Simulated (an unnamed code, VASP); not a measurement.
## BeSe: VASP beside the unnamed code

Aim: how closely do two programs agree when they are given the same cell, functional and k mesh? The cell is taken from a series of VASP runs on this material, whose earlier steps may have relaxed, scaled or displaced it; both programs get it as it stands.

Method: plane waves, with VASP 6.6.1 beside it; band structure at PBE0, in the unnamed code.

**1. The structure**

Symmetry: F-43m, No. 216, cubic system. Conventional cell: a = 5.070 Å, b = 5.070 Å, c = 5.070 Å, α = 90.00°, β = 90.00°, γ = 90.00°. Se has 4 Be at 2.20 Å nearest. Be has 4 Se at 2.20 Å nearest. Farther neighbours and most contacts between anions are not listed.

Structure file:

```xyz
2
Lattice="0.0000 2.5350 2.5350 2.5350 0.0000 2.5350 2.5350 2.5350 0.0000" Properties=species:S:1:pos:R:3 pbc="T T T"
Se    3.8025    3.8025    3.8025
Be    0.0000    0.0000    0.0000
```

**2. VASP: band structure, PBE0**

Levels along a path test the potential and the projectors away from the mesh points.

Lines of VASP's logs that name or quote its potential files are left out.

The run reads the wave functions of an earlier VASP run, which isn't shown here.

INCAR

```
SYSTEM = BeSe
PREC = Accurate
ENCUT = 350
EDIFF = 1E-06
NELM = 100
ISMEAR = 0
SIGMA = 0.03
LREAL = .FALSE.
ALGO = Normal
LHFCALC = .TRUE.
AEXX = 0.25
GGA = PE
LASPH = .TRUE.
NBANDS = 10
PRECFOCK = Fast
HFRCUT = -1
LORBIT = 11
LWAVE = .FALSE.
LCHARG = .FALSE.
KPAR = 4
```

POSCAR

```
BeSe
1.0
    0.0000000000      2.5350000000      2.5350000000
    2.5350000000      0.0000000000      2.5350000000
    2.5350000000      2.5350000000      0.0000000000
Se Be
1 1
Direct
    0.7500000000      0.7500000000      0.7500000000
    0.0000000000      0.0000000000      0.0000000000
```

KPOINTS

```
Automatic mesh
0
Gamma
5 5 5
0 0 0
```

KPOINTS_OPT

```
Line mode
10
Line-mode
Reciprocal
  0.00000000   0.00000000   0.00000000 GAMMA
  0.50000000   0.00000000   0.50000000 X

  0.50000000   0.00000000   0.50000000 X
  0.50000000   0.25000000   0.75000000 W

  0.50000000   0.25000000   0.75000000 W
  0.37500000   0.37500000   0.75000000 K

  0.37500000   0.37500000   0.75000000 K
  0.00000000   0.00000000   0.00000000 GAMMA

  0.00000000   0.00000000   0.00000000 GAMMA
  0.50000000   0.50000000   0.50000000 L

  0.50000000   0.50000000   0.50000000 L
  0.62500000   0.25000000   0.62500000 U

  0.62500000   0.25000000   0.62500000 U
  0.50000000   0.25000000   0.75000000 W

  0.50000000   0.25000000   0.75000000 W
  0.50000000   0.50000000   0.50000000 L

  0.50000000   0.50000000   0.50000000 L
  0.37500000   0.37500000   0.75000000 K

  0.62500000   0.25000000   0.62500000 U
  0.50000000   0.00000000   0.50000000 X
```

PAW data sets: Se and Be (PBE family, release 64).

Command:

```sh
> mpirun -np 4 vasp_std
```

Numbers of over 12 decimals in the logs are rounded to 6 here.

What it wrote:

```text
[banner, memory and clock lines left out]
running    4 mpi-ranks, on    1 nodes
 distrk:  each k-point on    1 cores,    4 groups
 distr:  one band on    1 cores,    1 groups

 POSCAR found type information on POSCAR SeBe
 POSCAR found :  2 types and       2 ions
 LDA part: xc-table for (Slater+PW92), standard interpolation
 found WAVECAR, reading the header
 POSCAR, INCAR and KPOINTS ok, starting setup
 FFT: planning ... GRIDC
 FFT: planning ... GRID_SOFT
 FFT: planning ... GRID
 HFRCUT set to (new)   9.906687
 reading WAVECAR
 the WAVECAR file was read successfully
 initial charge from wavefunction
 entering main loop
       N       E                     dE             d eps       ncg     rms          rms(c)
DAV:   1    -0.106686372974E+02   -0.10669E+02   -0.55700E-01   222   0.554E+00    0.202E+00
DAV:   2    -0.106734266429E+02   -0.47893E-02   -0.76550E-03   218   0.532E-01    0.137E+00
DAV:   3    -0.106727221758E+02    0.70447E-03   -0.43244E-04   224   0.146E-01    0.786E-01
DAV:   4    -0.106724454664E+02    0.27671E-03   -0.10882E-04   228   0.750E-02    0.440E-01
DAV:   5    -0.106723548458E+02    0.90621E-04   -0.38392E-05   272   0.462E-02    0.245E-01
DAV:   6    -0.106723263480E+02    0.28498E-04   -0.12275E-05   244   0.272E-02    0.135E-01
DAV:   7    -0.106723179454E+02    0.84027E-05   -0.41155E-06   276   0.162E-02    0.737E-02
DAV:   8    -0.106723158536E+02    0.20917E-05   -0.14898E-06   216   0.970E-03    0.399E-02
DAV:   9    -0.106723155823E+02    0.27139E-06   -0.55970E-07   138   0.601E-03
   1 F= -.10672316E+02 E0= -.10672316E+02  d E =-.606632E-21
 Start KPOINTS_OPT (optional k-point list driver)
k-point batch [1-10\100]
       N       E                     dE             ncg
DAV:   1     0.105558476623E+03   -0.13788E+04      200
DAV:   2    -0.176881391024E+03   -0.28244E+03      284
DAV:   3    -0.193767175059E+03   -0.16886E+02      276
DAV:   4    -0.193894346887E+03   -0.12717E+00      264
DAV:   5    -0.193894980188E+03   -0.63330E-03      272
DAV:   6    -0.193894981869E+03   -0.16808E-05      270
DAV:   7    -0.193894981878E+03   -0.92963E-08      276
[...]
k-point batch [91-100\100]
       N       E                     dE             ncg
DAV:   1    -0.422618531895E+02   -0.29972E+04      200
DAV:   2    -0.275299475118E+03   -0.23304E+03      266
DAV:   3    -0.286621299158E+03   -0.11322E+02      290
DAV:   4    -0.286721252227E+03   -0.99953E-01      304
DAV:   5    -0.286721579517E+03   -0.32729E-03      296
DAV:   6    -0.286721579949E+03   -0.43274E-06      266
```

From OUTCAR (step 2):

```text
ion  position               nearest neighbor table
   1  0.750  0.750  0.750-   2 2.20   2 2.20   2 2.20   2 2.20
   2  0.000  0.000  0.000-   1 2.20   1 2.20   1 2.20   1 2.20

  LATTYP: Found a face centered cubic cell.
 ALAT       =     5.0700000000

 Subroutine GETGRP returns: Found 24 space group operations
 (whereof 24 operations were pure point group operations)

The static configuration has the point symmetry T_d .

 Found     10 irreducible k-points:

   k-points           NKPTS =     10   k-points in BZ     NKDIM =    125   number of bands    NBANDS=     10

   dimension x,y,z NGX =    24 NGY =   24 NGZ =   24
   dimension x,y,z NGXF=    48 NGYF=   48 NGZF=   48

   ENCUT  =  350.0 eV  25.72 Ry    5.07 a.u.   5.47  5.47  5.47*2*pi/ulx,y,z

   NELECT =       8.0000    total number of electrons

 k-points in reciprocal lattice and weights: Automatic mesh
   0.00000000  0.00000000  0.00000000       0.008
   0.20000000  0.00000000  0.00000000       0.064
   0.40000000  0.00000000  0.00000000       0.064
   0.20000000  0.20000000  0.00000000       0.048
   0.40000000  0.20000000  0.00000000       0.192
  -0.40000000  0.20000000  0.00000000       0.192
  -0.20000000  0.20000000  0.00000000       0.096
   0.40000000  0.40000000  0.00000000       0.048
  -0.40000000  0.40000000  0.00000000       0.096
  -0.40000000  0.40000000  0.20000000       0.192

  exchange ACFDT corr.  =         0.00000000  see jH, gK, PRB 81, 115126

 average (electrostatic) potential at core
       1 -49.6040       2 -33.1897

 E-fermi :   3.0189

 k-point     1 :       0.0000    0.0000    0.0000
  band No.  band energies     occupation
      1     -12.6458      2.00000
      2       2.8267      2.00000
      3       2.8267      2.00000
      4       2.8267      2.00000
      5       9.3351      0.00000
      6       9.6223      0.00000
      7       9.6223      0.00000
      8       9.6223      0.00000
      9      17.1292      0.00000
    ...

 k-point     2 :       0.2000    0.0000    0.0000
  band No.  band energies     occupation
      1     -12.2018      2.00000
      2      -0.0910      2.00000
      3       2.3067      2.00000
      4       2.3067      2.00000
      5       9.2625      0.00000
      6      10.4236      0.00000
      7      10.4236      0.00000
      8      12.5609      0.00000
      9      16.0621      0.00000
    ...

 k-point     3 :       0.4000    0.0000    0.0000
  band No.  band energies     occupation
      1     -11.2275      2.00000
      2      -3.2957      2.00000
      3       1.6709      2.00000
      4       1.6709      2.00000
      5       9.0881      0.00000
      6      10.6730      0.00000
      7      10.6730      0.00000
      8      14.8198      0.00000
      9      17.9324      0.00000
    ...

  energy-cutoff  :      350.00
  volume of cell :       32.58
      direct lattice vectors                 reciprocal lattice vectors
     0.000000000  2.535000000  2.535000000    -0.197238659  0.197238659  0.197238659
     2.535000000  0.000000000  2.535000000     0.197238659 -0.197238659  0.197238659
     2.535000000  2.535000000  0.000000000     0.197238659  0.197238659 -0.197238659

 POSITION                                       TOTAL-FORCE (eV/Angst)
 -----------------------------------------------------------------------------------
      3.80250      3.80250      3.80250         0.000000     -0.000000      0.000000
      0.00000      0.00000      0.00000        -0.000000      0.000000     -0.000000
 -----------------------------------------------------------------------------------
    total drift:                               -0.000000     -0.000000     -0.000000

  FREE ENERGIE OF THE ION-ELECTRON SYSTEM (eV)
  ---------------------------------------------------
  free  energy   TOTEN  =       -10.6723155823 eV

  energy  without entropy=      -10.6723155823  energy(sigma->0) =      -10.67231558

 total charge
# of ion       s       p       d       tot
------------------------------------------
    1        1.432   2.606   0.034   4.073
    2        0.385   0.643   0.000   1.028
--------------------------------------------------
tot          1.817   3.249   0.034   5.101

[... 3 further parts left out ...]
```

The k-mesh is coarse for unscreened exact exchange, which converges slowly with it.

**3. The unnamed code: band structure, PBE0**

The unnamed code runs on its default PAW (the set named soft_2) files.

The same cell, functional, mesh and smearing now go to the unnamed code, which takes its cutoff from its data sets.

input.yaml

```yaml
crystal:
  lattice:
    - [0.0, 2.535, 2.535]
    - [2.535, 0.0, 2.535]
    - [2.535, 2.535, 0.0]
  atoms:
    - { symbol: Se, position: [0.75, 0.75, 0.75] }
    - { symbol: Be, position: [0.0, 0.0, 0.0] }
hamiltonian:
  xc: pbe0
  pseudopotentials: { kind: paw }
kpoints:
  mp_grid: { grid: [5, 5, 5] }
  band_path:
    path:
      - [0.0, 0.0, 0.0]
      - [0.5, 0.0, 0.5]
      - [0.5, 0.22222, 0.72222]
      - [0.40278, 0.34722, 0.75]
      - [0.125, 0.125, 0.25]
      - [0.27778, 0.27778, 0.27778]
      - [0.55556, 0.38889, 0.55556]
      - [0.58333, 0.25, 0.66667]
      - [0.5, 0.30556, 0.69444]
      - [0.48611, 0.48611, 0.52778]
      - [0.625, 0.25, 0.625]
      - [0.5, 0.0, 0.5]
    npoints: 1
scf:
  occupations: { method: gaussian, width: 0.03 }
  n_extra_bands: 7
output:
  forces: true
  stress: true
  eigenvalues: true
  write_density: true
  write_potential: true
  elf: true
  volumetric_format: npy
```

Command:

```sh
> dft run input.yaml --threads 4 --pin off --max-ram 9216MiB --backend cpu --events-out ev --progress --plain --runs-dir out
```

What it wrote:

```text
Warning: output.stress: scf.convergence.dr2_threshold = 1e-7 eV (the SCF's general default) is looser than the 2e-10 eV advised for a printed stress (1e-10 eV for each atom of the cell: 2). What an SCF threshold leaves in a stress goes as its square root, and in the free energy as the threshold itself, and one threshold admits the most on a small cell: [figures from the program's tests cut] Set scf.convergence.dr2_threshold to 2e-10 eV or tighter. The threshold is an SCF's pass mark: one that does not reach it within its budget of iterations ends unconverged, or closes short of it on a stop that the run arms, and scf.convergence.dr2_threshold's page says what that costs each kind of run
Warning: output.stress: scf.exx.energy_threshold = 1e-6 eV is looser than the 2e-8 eV advised for a stress under a hybrid functional (1e-8 eV for each atom of the cell: 2). Every SCF of the exchange loop can meet its threshold on dr2 while the loop round them stops early: no threshold on dr2 bounds what that leaves in the stress. Set scf.exx.energy_threshold to 2e-8 eV or tighter. The threshold is the loop's pass mark: a loop that does not reach it within its budget of cycles ends unconverged, and scf.exx.energy_threshold's page has the law
scf.n_extra_bands = 7 over 9 filled bands (N_el = 18.0): the run solves 16 bands
Engine: dft, aarch64-unknown-linux-gnu
Pseudopotentials: kind: paw
Pseudopotential: Se, paw, valence charge 16, recommended cutoff 420 eV (normal), Se.paw
Pseudopotential: Be, paw, valence charge 2, recommended cutoff 420 eV (normal), Be.paw
Functional definition: PBE0
  parameter a = 0.25
  parameter kappa = 0.804
  parameter beta = 0.066725
  exchange = (1 - a)*pbe_x(kappa = kappa, mu = beta*pi^2/3) + a*exact_x
  correlation = pbe_c(beta = beta)
Crystal: 2 atoms, lattice volume = 32.581 Å³
Basis set: ecut = 420 eV, 609 PW (Γ), exchange–correlation on 48×48×48 points (8 copies of the dense FFT grid, shifted against one another)
Bands: 16, of which v1, the nominal top of the filled ones, is band 9 counted from 1 (8 counted from 0)
Symmetry: 24 space group operations
Space group: F-43m (ITA 216), of the structure as read, at distance tolerance 3.2e-5 Å
k-points: 10 of 125 (time reversal used)
Non-local potential: Se, projectors of the file, l = 0: 2, l = 1: 2, l = 2: 3, l = 3: 1
Non-local potential: Be, projectors of the file, l = 0: 2, l = 1: 2, l = 2: 1
PAW form: soft (Blöchl's): semilocal exchange-correlation on the pseudo side does not see the compensation charge
PAW frozen core: Se, regenerated for the run's functional, and the local potential with it (the file was generated under x = pbe(κ = 0.804, μ = 0.219515), c = pbe(β = 0.066725))
PAW frozen core: Be, regenerated for the run's functional, and the local potential with it (the file was generated under x = pbe(κ = 0.804, μ = 0.219515), c = pbe(β = 0.066725))
PAW one-centre angular grid: Se, 590 points (default); XC on 64 Gauss nodes
PAW one-centre angular grid: Be, 110 points (default); XC on 64 Gauss nodes
Initial density: superposition of atomic densities (neutral atoms: chi_scale 0, normalization atom), corrected by the library's trained network
Initial wavefunctions: pseudopotential atomic-orbital guess
Functional: x = pbe(κ = 0.804, μ = 0.219515), c = pbe(β = 0.066725), warm-up for x = 0.75 pbe(κ = 0.804, μ = 0.219515) + 0.25 exact, c = pbe(β = 0.066725)
SCF iter   1: F=—  HF=-5563.384781 eV  |F-HF|=—  |Δ(HF+E_count)|=         —  Δρ=5.37e-4  dr2=4.74e-5  ethr=1.77e-3  ⟨swp⟩=2.0  Hψ=1060  notcnv=0
preconditioner: auto → none  [insulator: Δε(μ)=2.787 eV  Ē_g=15.196 eV  σ=0.030 eV  W_gap=1.00  n_scr=8 (ndim 8)  ℏωp=18.4 eV  f_vac=0.008  D(μ)=0.00/eV (n_scr^D=0)]
SCF iter   2: F=-5563.384782 eV  HF=-5563.384760 eV  |F-HF|=2.22e-5  |Δ(HF+E_count)|=   2.14e-5  Δρ=2.42e-4  dr2=9.94e-6  ethr=2.63e-7  ⟨swp⟩=3.6  Hψ=397  notcnv=0  defer=1
SCF 1 stopped early in 2 iterations: F = -5563.384782 eV  dr2 = 9.94e-6
  greatest PAW one-centre occupation: 1.000 electrons in one spin orbital (limit 2), on the Se atom at site 0 (counted from 0), in its partial waves of l = 2
Initial density: handed on by an earlier stage of this run
Initial wavefunctions: those handed on with the density
Functional: x = 0.75 pbe(κ = 0.804, μ = 0.219515) + 0.25 exact, c = pbe(β = 0.066725)
Frozen-core exchange: fock
SCF iter   1: F=—  HF=-5565.179838 eV  |F-HF|=—  |Δ(HF+E_count)|=         —  Δρ=3.43e-3  dr2=3.65e-3  ethr=5.52e-7  ⟨swp⟩=6.2  Hψ=730  notcnv=0
preconditioner: auto → none  [insulator: Δε(μ)=4.323 eV  Ē_g=17.729 eV  σ=0.030 eV  W_gap=1.00  n_scr=8 (ndim 8)  ℏωp=18.4 eV  f_vac=0.008  D(μ)=0.00/eV (n_scr^D=0)]
SCF iter   2: F=—  HF=-5565.175100 eV  |F-HF|=—  |Δ(HF+E_count)|=   4.74e-3  Δρ=1.89e-3  dr2=7.95e-4  ethr=5.52e-7  ⟨swp⟩=4.0  Hψ=482  notcnv=0
SCF iter   3: F=—  HF=-5565.174961 eV  |F-HF|=—  |Δ(HF+E_count)|=   1.39e-4  Δρ=7.16e-4  dr2=3.41e-4  ethr=5.52e-7  ⟨swp⟩=3.0  Hψ=287  notcnv=0
SCF iter   4: F=—  HF=-5565.178407 eV  |F-HF|=—  |Δ(HF+E_count)|=   3.45e-3  Δρ=4.05e-4  dr2=3.37e-5  ethr=3.37e-7  ⟨swp⟩=4.0  Hψ=434  notcnv=0
iter 5 solved again at ethr=3.53e-9 eV; its pass at ethr=1.71e-7 eV (dr2=6.35e-7 eV) is discarded
SCF iter   5: F=—  HF=-5565.178390 eV  |F-HF|=—  |Δ(HF+E_count)|=   1.68e-5  Δρ=5.63e-5  dr2=5.19e-6  ethr=3.53e-9  ⟨swp⟩=2.8  Hψ=640  notcnv=0  defer=4
SCF iter   6: F=-5565.178430 eV  HF=-5565.178429 eV  |F-HF|=4.74e-7  |Δ(HF+E_count)|=   3.93e-5  Δρ=4.64e-5  dr2=6.56e-7  ethr=3.49e-9  ⟨swp⟩=4.0  Hψ=384  notcnv=0
SCF 2 stopped early in 6 iterations: F = -5565.178430 eV  dr2 = 6.56e-7
hybrid outer 1: dexx = +3.947e-3 eV, tail = 4.65e-5 eV
Frozen-core exchange: fock
SCF iter   1: F=—  HF=-5565.178585 eV  |F-HF|=—  |Δ(HF+E_count)|=         —  Δρ=4.15e-5  dr2=2.20e-7  ethr=1.29e-6  ⟨swp⟩=2.6  Hψ=327  notcnv=0
preconditioner: auto → none  [insulator: Δε(μ)=4.339 eV  Ē_g=17.719 eV  σ=0.030 eV  W_gap=1.00  n_scr=8 (ndim 8)  ℏωp=18.4 eV  f_vac=0.008  D(μ)=0.00/eV (n_scr^D=0)]
SCF iter   2: F=—  HF=-5565.178585 eV  |F-HF|=—  |Δ(HF+E_count)|=   1.84e-7  Δρ=1.46e-5  dr2=6.12e-8  ethr=1.06e-9  ⟨swp⟩=4.0  Hψ=427  notcnv=0
SCF iter   3: F=—  HF=-5565.178585 eV  |F-HF|=—  |Δ(HF+E_count)|=   3.56e-9  Δρ=5.35e-6  dr2=2.76e-8  ethr=1.70e-10  ⟨swp⟩=3.0  Hψ=309  notcnv=0
SCF iter   4: F=-5565.178585 eV  HF=-5565.178585 eV  |F-HF|=7.10e-9  |Δ(HF+E_count)|=   1.70e-7  Δρ=5.76e-6  dr2=1.07e-8  ethr=1.70e-11  ⟨swp⟩=4.0  Hψ=501  notcnv=0
SCF 3 converged in 4 iterations: F = -5565.178585 eV  dr2 = 1.07e-8
  Residual-converged pass: ⟨swp⟩=2.0  Hψ=190  notcnv=0  max |occ|·‖R‖ = 2.2e-6 eV (tolerance 2.4e-6 eV)  dr2=1.07e-8  dr2_onsite=3.63e-10  max |Δocc| = 0.0e0
hybrid outer 2: dexx = +2.426e-7 eV, tail = 3.58e-8 eV, Δε = 2.22e-3 eV (about 1.56e-4 eV left of the loop's levels)
NSCF: frozen V_eff on 12 k-points
hybrid SCF converged: 2 outer / 10 inner (+2 warm-up), last move |dexx| = 2.43e-7 eV, tail = 3.58e-8 eV
Stability not checked: this state was not tested for a lower state beside it, because the functional holds exact exchange (a hybrid, or Hartree-Fock), whose exchange loop this test does not read (fock_operator; see scf.lower_state_search)
Free energy (F): -5565.178585 eV
Frozen-core exchange: fock
Harris-Foulkes:  -5565.178585 eV  (|F-HF|=7.10e-9)
Internal energy: -5565.178585 eV  (E = F + TS)
E sigma→0 (E₀):  -5565.178585 eV
Fermi energy:    8.805061 eV
--- Per-component energies (eV) ---
  E_band       = -432.623820
  E_kinetic    = 140.000562
  E_local      = -2480.520266  (includes V_loc(G=0)·N_el)
  E_nonlocal   = -592.493085
  E_hartree    = 1229.638450
  E_xc         = -96.203830
  E_vxc        = -92.921536  (∫ρ·V_xc dr)
  E_exx        = -78.762097  (= α·E_x^exact, valence–valence)
  E_paw        = -1920.018843  (= ΣΔE_a)
  E_vpaw       = 291.555164  (= ΣTr[D̂ρ^β])
  E_aug_tail   = -0.000584  (compensation charges beyond the density's cutoff)
  E_ewald      = -1765.714693
  E_core_change = -1.104200  (= ΣΔE_core)
  E_smearing   = -0.000000  (= −TS)
  E_closure    = -0.000000  (closes the sum)
  Σ components = -5565.178585   (vs F -5565.178585, Δ=0.00e0)
--- Forces (eV/Å), atoms counted from 1 ---
  atom   1  Se    -0.00000000     0.00000000     0.00000000
  atom   2  Be    -0.00000000     0.00000000     0.00000000
  max |Σ_I F_I| component: 3.37e-16 eV/Å
--- Stress (GPa, compression-positive) ---
        4.132138       0.000000      -0.000000
       -0.000000       4.132138       0.000000
       -0.000000       0.000000       4.132138
  P = ⅓ Tr σ = 4.1321 GPa (41.321 kbar)
--- Band table (eV; the first three rows and the last of 10) ---
  k-point 0: bands = [... 5 lower, -8.8469, 6.6356, 6.6356, 6.6356, 13.1370, 13.4249, 13.4249, 13.4249, ... 3 higher]
  k-point 1: bands = [... 5 lower, -8.3934, 3.7015, 6.1098, 6.1098, 13.0597, 14.2288, 14.2288, 16.3693, ... 3 higher]
  k-point 2: bands = [... 5 lower, -7.4221, 0.4985, 5.4756, 5.4756, 12.8867, 14.4770, 14.4770, 18.6120, ... 3 higher]
  k-point 9: bands = [... 5 lower, -6.7814, 1.2713, 2.5164, 3.6191, 13.8917, 14.9528, 15.8819, 19.2355, ... 3 higher]
```

Wall time 29 s (4 threads of Arm Neoverse N1, shared host); peak memory 0.69 GiB.

**4. Differences**

Known differences besides the potentials themselves: exact exchange at q = 0 is treated differently, which shows on coarse meshes; VASP keeps PBE cores, the unnamed code makes them for the functional; the data sets hold 18 valence electrons in the unnamed code (default PAW (the set named soft_2) files) and 8 in VASP; the cutoff is 420 eV in the unnamed code and 350 eV in VASP; VASP takes a coarser grid for exact exchange (PRECFOCK = Fast). Total energies have different zeros and are not compared.

Both answers:

```
                     quantity  unnamed  VASP  difference
gap over the path points (eV)   4.059  4.076      -0.017
```

Levels at points of the path, from each program's valence-band top (eV; 3 filled, then empty):

| k (reciprocal lattice) | unnamed code | VASP |
| --- | --- | --- |
| 0.000 0.000 0.000 | 0.00 0.00 0.00 6.50 6.79 6.79 | 0.00 0.00 0.00 6.51 6.79 6.79 |
| 0.500 0.000 0.500 | -5.91 -3.09 -3.09 4.06 5.80 14.45 | -5.89 -3.08 -3.08 4.08 5.81 14.43 |
| 0.500 0.222 0.722 | -5.18 -4.36 -3.81 7.54 8.88 9.68 | -5.17 -4.35 -3.79 7.54 8.88 9.68 |
| 0.403 0.347 0.750 | -5.40 -4.66 -2.72 5.53 8.75 11.62 | -5.38 -4.64 -2.71 5.55 8.76 11.62 |
| 0.125 0.125 0.250 | -2.65 -1.37 -0.27 6.94 7.37 7.81 | -2.63 -1.35 -0.26 6.95 7.37 7.81 |
| 0.278 0.278 0.278 | -4.40 -0.83 -0.83 6.34 7.85 7.85 | -4.39 -0.82 -0.82 6.36 7.86 7.86 |
| 0.556 0.389 0.556 | -6.30 -2.74 -1.72 6.49 8.50 9.02 | -6.29 -2.72 -1.71 6.50 8.51 9.02 |
| 0.583 0.250 0.667 | -5.37 -4.63 -2.87 5.80 8.78 11.24 | -5.36 -4.62 -2.86 5.81 8.78 11.24 |
| 0.500 0.306 0.694 | -5.37 -4.39 -3.21 7.59 8.41 10.36 | -5.36 -4.38 -3.20 7.60 8.42 10.36 |
| 0.486 0.486 0.528 | -6.63 -1.37 -1.28 6.33 7.74 7.87 | -6.61 -1.36 -1.27 6.34 7.75 7.87 |

Among the levels compared at these points, filled levels agree within 18 meV and empty ones within 18 meV.

**5. Results**

```json
{
  "difference in gap over the path points (band structure, PBE0)": "-0.017 eV"
}
```

What this shows: The difference in gap over the path points is -0.017 eV (band structure, PBE0), within the 0.08 eV picked in this series as the mark of a large difference. How closely two codes agree says nothing of how well the functional describes the real material.

[Lines on the potential files, build, host, timing and source positions are cut from VASP's logs without a mark.]

[Logs are printed without paths, hosts, clocks, repeated set-up lines and the standing remarks that a program may print on its own settings, such as how far it seeks lower states.]

[Hosts, paths, dates, database ids (printed as entryN), source tags and the programs' standing remarks are cut or masked in the printed files.]
